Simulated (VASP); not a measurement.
Data:

```xyz
1
Lattice="0.0000 2.9547 2.9547 2.9547 0.0000 2.9547 2.9547 2.9547 0.0000" Properties=species:S:1:pos:R:3 pbc="T T T"
Sr     5.9095     5.9095     5.9095
```

The numbers are results of PBEsol GGA, VASP's PBE PAW potentials (set 64) (plane waves; VASP 6.6.1), not measurements. Numerical set-up: 530 eV cut-off, 7×7×7 Γ-centred mesh, Gaussian smearing of 0.050 eV, potentials Sr_sv.

Finite-difference elastic constants of metals are sensitive to mesh and smearing; only one mesh and smearing were used here, so C11, C12 and above all their small difference, the shear constants, and the shear modulus, Young's modulus and Poisson's ratio that follow from them, are rough.

Q: Give the elastic stiffness tensor with the ions relaxed (GPa, in the frame of the cell).

A: 
```
      xx    yy    zz    yz    xz    xy
--  ----  ----  ----  ----  ----  ----
xx  13.4  12.2  12.2   0.0   0.0   0.0
yy  12.2  13.4  12.2   0.0   0.0   0.0
zz  12.2  12.2  13.4   0.0   0.0   0.0
yz   0.0   0.0   0.0  10.1   0.0   0.0
xz   0.0   0.0   0.0   0.0  10.1   0.0
xy   0.0   0.0   0.0   0.0   0.0  10.1
```

Q: Estimate the Hill bulk modulus, Hill shear modulus, Young's modulus, Poisson's ratio.

A: 
```json
{
  "hill_bulk_modulus": "12.6 GPa",
  "hill_shear_modulus": "3.8 GPa",
  "Young's modulus": "104 kbar",
  "Poisson's ratio": "0.362"
}
```

Measured: C11 15.0 GPa (computed value off by -10.9 %), as given by Michael J. Mehl et al., Physical review. B, Condensed matter (1996), arXiv:mtrl-th/9602003. The calculation is for a static lattice, while the measured C11 holds thermal and zero-point effects. These normally soften a crystal, so they do not explain a computed value that is too low; the single mesh and smearing may be part of the cause.

The compound is Sr in the fcc structure. It was relaxed first, which changed the volume by -8 %.
